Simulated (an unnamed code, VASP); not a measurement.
# Cross-check of AlP between VASP and the unnamed code, part 2 of 2

Aim: how closely do two programs agree when they are given the same cell, functional and k mesh? The structure shown is the start of the unnamed-code relaxation below; VASP solves that cell, so the two are compared at the walk's first step.

VASP 6.6.1 and the unnamed code.

So far. Step 3 (VASP: single point, LDA, start cell, pair 1): The run ends at a pressure of 0.99 GPa, with forces up to 0.092 eV/Å.

**6. VASP: single point, LDA, start cell, pair 2 (continued)**

Level of this step: LDA; plane waves and PAW (Al, P) (VASP).

Numbers of over 12 decimals in the logs are rounded to 6 here.

From OUTCAR (step 6):

```text
  Total        0.4391127      0.4391127      0.1975377      0.4027056      0.0000000      0.0000000
  in kB       17.8037666     17.8037666      8.0091412     16.3276436      0.0000000      0.0000000
  external PRESSURE =      14.5388915 kB  Pullay stress =       0.0000000 kB

 POSITION                                       TOTAL-FORCE (eV/Angst)
 -----------------------------------------------------------------------------------
      2.66261      2.66261      0.00431         0.000000      0.000000      0.097403
      3.99391      3.99391      4.09138         0.000000      0.000000     -0.097403
 -----------------------------------------------------------------------------------
    total drift:                               -0.000000     -0.000000     -0.000006

  FREE ENERGIE OF THE ION-ELECTRON SYSTEM (eV)
  ---------------------------------------------------
  free  energy   TOTEN  =       -11.4054695363 eV

  energy  without entropy=      -11.4054695363  energy(sigma->0) =      -11.40546954

[... 1 part as in an earlier step ...]

[... 2 further parts left out ...]
[key lines of the parts left out:]
E-fermi :   5.4512
```

The run ends at a pressure of 1.45 GPa, with forces up to 0.097 eV/Å.

**7. Differences**

Forces (eV/Å; atoms numbered as in POSCAR):

```
atom       unnamed x, y, z          VASP x, y, z
 Al1   0.000, 0.000, 0.096   0.000, 0.000, 0.097
  P2  0.000, 0.000, -0.096  0.000, 0.000, -0.097
```

The forces differ by 0.8 meV/Å r.m.s., which is 1.4 % of the r.m.s. force of 0.056 eV/Å (both taken over all components).

**8. The unnamed code: relaxation, LDA**

The two programs are compared at the cell with which this relaxation starts, whose forces are those of its first step. The cell compared in this pair holds 39.31 Å³, against 39.52 Å³ for the pair before.

The structure compared here is the start of the unnamed-code relaxation; VASP solves that cell, so the two are compared at the walk's first step.

input.yaml reads:

```yaml
crystal:
  lattice:
    - [-0.0415838912, 2.6770244357, 2.7436448085]
    - [2.6770244357, -0.0415838912, 2.7436448085]
    - [2.6354405445, 2.6354405445, 0.0]
  atoms:
    - { symbol: Al, position: [0.0015944282, 0.0015944282, -0.0015944282] }
    - { symbol: P, position: [0.7484055718, 0.7484055718, 0.7515944282] }
  conventional_axes: [[0, 0, 1], [1, -1, 0], [1, 1, -1]]
kpoints:
  mp_grid: { grid: [12, 12, 12] }
hamiltonian:
  xc: lda
  pseudopotentials: { kind: paw, paw: { folder: soft_1 }, xc_functional: pbe }
scf:
  occupations: { method: gaussian, width: 0.02 }
output:
  forces: true
  stress: true
  eigenvalues: true
relax:
  adjacent_minimum: "off"
  f_tol: 0.001
  max_steps: 60
  cell: { stress_tol: 0.01, fix: [a, angles] }
```

On the command line:

```
$ dft run input.yaml --threads 4 --pin off --max-ram 10240MiB --backend cpu --events-out ev --progress --plain --runs-dir out
```

The log of the run:

```text
[...]
Crystal: 2 atoms, lattice volume = 39.315 Å³
Basis set: ecut = 420 eV, 761 PW (Γ)
Bands: 8, of which v1, the nominal top of the filled ones, is band 4 counted from 1 (3 counted from 0)
Symmetry: 4 space group operations
[...]
k-points: 280 of 1728 (time reversal used)
[...]
--- Band table (eV; the first three rows and the last of 280) ---
[...]
--- Relaxed structure (3 steps of the walk, 3 accepted, 1 SCFs on fresh bases) ---
[...]
cell:  # Å, volume = 39.5134 Å³
    - [-0.042098, 2.677538, 2.756455]
    - [2.677538, -0.042098, 2.756455]
    - [2.6354405445, 2.6354405445, -9.958621692272804e-19]
  atoms:
    - { symbol: Al, position: [0.00240721, 0.00240721, -0.00240721] }
    - { symbol: P, position: [0.747593, 0.747593, 0.752407] }
[key lines of the parts left out:]
SCF converged after 5 iterations
Free energy (F): -1240.026303 eV
Fermi energy:    5.912473 eV
P = ⅓ Tr σ = 1.3399 GPa (13.399 kbar)
```

Wall time 9.6 s (4 threads of Arm Neoverse V2, shared host); peak memory 0.45 GiB.

**9. VASP: single point, LDA, start cell, pair 3**

The same cell, functional (in two slightly different forms), mesh and smearing now go to VASP, with its own data sets.

INCAR reads:

```
SYSTEM = AlP
PREC = Accurate
ENCUT = 400
EDIFF = 1E-06
NELM = 120
ISMEAR = 0
SIGMA = 0.02
LREAL = .FALSE.
ALGO = Normal
GGA = CA
NBANDS = 10
LORBIT = 11
LWAVE = .FALSE.
LCHARG = .FALSE.
ISIF = 2
LASPH = .TRUE.
GGA_COMPAT = .FALSE.
EFERMI = MIDGAP
KPAR = 2
```

POSCAR reads:

```
AlP
1.0
   -0.0415840000      2.6770240000      2.7436450000
    2.6770240000     -0.0415840000      2.7436450000
    2.6354410000      2.6354410000      0.0000000000
Al P
1 1
Direct
    0.0015944118      0.0015944118      0.9984055888
    0.7484054971      0.7484054971      0.7515945972
```

KPOINTS reads:

```
Automatic mesh
0
Gamma
12 12 12
0 0 0
```

Potentials, in the order of the species: Al and P (LDA family, release 64).

On the command line:

```
$ mpirun -np 2 vasp_std
```

The log of the run:

```text
[... set-up lines as in an earlier step ...]
 entering main loop
       N       E                     dE             d eps       ncg     rms          rms(c)
DAV:   1     0.741535215489E+01    0.74154E+01   -0.27231E+03  5776   0.486E+02
DAV:   2    -0.111832777889E+02   -0.18599E+02   -0.17756E+02  7392   0.844E+01
DAV:   3    -0.118415422789E+02   -0.65826E+00   -0.65717E+00  7054   0.159E+01
DAV:   4    -0.118462083711E+02   -0.46661E-02   -0.46656E-02  6860   0.160E+00
[...]
DAV:  10    -0.113969065338E+02   -0.10586E-04   -0.43540E-05  6598   0.372E-02    0.188E-02
DAV:  11    -0.113969088456E+02   -0.23118E-05   -0.60758E-06  6544   0.141E-02    0.156E-02
DAV:  12    -0.113969085376E+02    0.30801E-06   -0.12211E-06  3176   0.503E-03
   1 F= -.11396909E+02 E0= -.11396909E+02  d E =0.000000E+00
```

Parts of OUTCAR (step 9):

```text
  Total        0.6105297      0.6105297      0.2024640      0.5758052     -0.0000000     -0.0000000
  in kB       24.8805252     24.8805252      8.2508855     23.4654211     -0.0000015     -0.0000015
  external PRESSURE =      19.3373120 kB  Pullay stress =       0.0000000 kB

 POSITION                                       TOTAL-FORCE (eV/Angst)
 -----------------------------------------------------------------------------------
      2.63544      2.63544      0.00875        -0.000000     -0.000000      0.102467
      3.95316      3.95316      4.10672         0.000000      0.000000     -0.102467
 -----------------------------------------------------------------------------------
    total drift:                               -0.000065     -0.000065      0.000110

  FREE ENERGIE OF THE ION-ELECTRON SYSTEM (eV)
  ---------------------------------------------------
  free  energy   TOTEN  =       -11.3969085376 eV

  energy  without entropy=      -11.3969085376  energy(sigma->0) =      -11.39690854

[... 1 part as in an earlier step ...]

[... 2 further parts left out ...]
[key lines of the parts left out:]
E-fermi :   5.5233
```

The run ends at a pressure of 1.93 GPa, with forces up to 0.10 eV/Å.

**10. Differences**

Forces (eV/Å; atoms numbered as in POSCAR):

```
atom       unnamed x, y, z          VASP x, y, z
 Al1   0.000, 0.000, 0.100   0.000, 0.000, 0.102
  P2  0.000, 0.000, -0.100  0.000, 0.000, -0.102
```

The forces differ by 1.1 meV/Å r.m.s., which is 1.9 % of the r.m.s. force of 0.059 eV/Å (both taken over all components).

**11. Results**

```json
{"r.m.s. force difference (single point, LDA, start cell, pair 1)": "0.46 meV/Å", "r.m.s. force difference (single point, LDA, start cell, pair 2)": "0.81 meV/Å", "r.m.s. force difference (single point, LDA, start cell, pair 3)": "1.1 meV/Å"}
```

What this shows: The r.m.s. force difference is 1.1 meV/Å (single point, LDA, start cell, pair 3), within the 12 meV/Å picked in this series as the mark of a large difference. 13 further pairs of this series are not shown here. How closely two codes agree says nothing of how well the functional describes the real material.

[Lines on the potential files, build, host, timing and source positions are cut from VASP's logs without a mark.]

[Logs are printed without paths, hosts, clocks, repeated set-up lines and the standing remarks that a program may print on its own settings, such as how far it seeks lower states.]

[Hosts, paths, dates, database ids (printed as entryN), source tags and the programs' standing remarks are cut or masked in the printed files.]

[VASP runs that did not converge can be left out without a line of their own.]
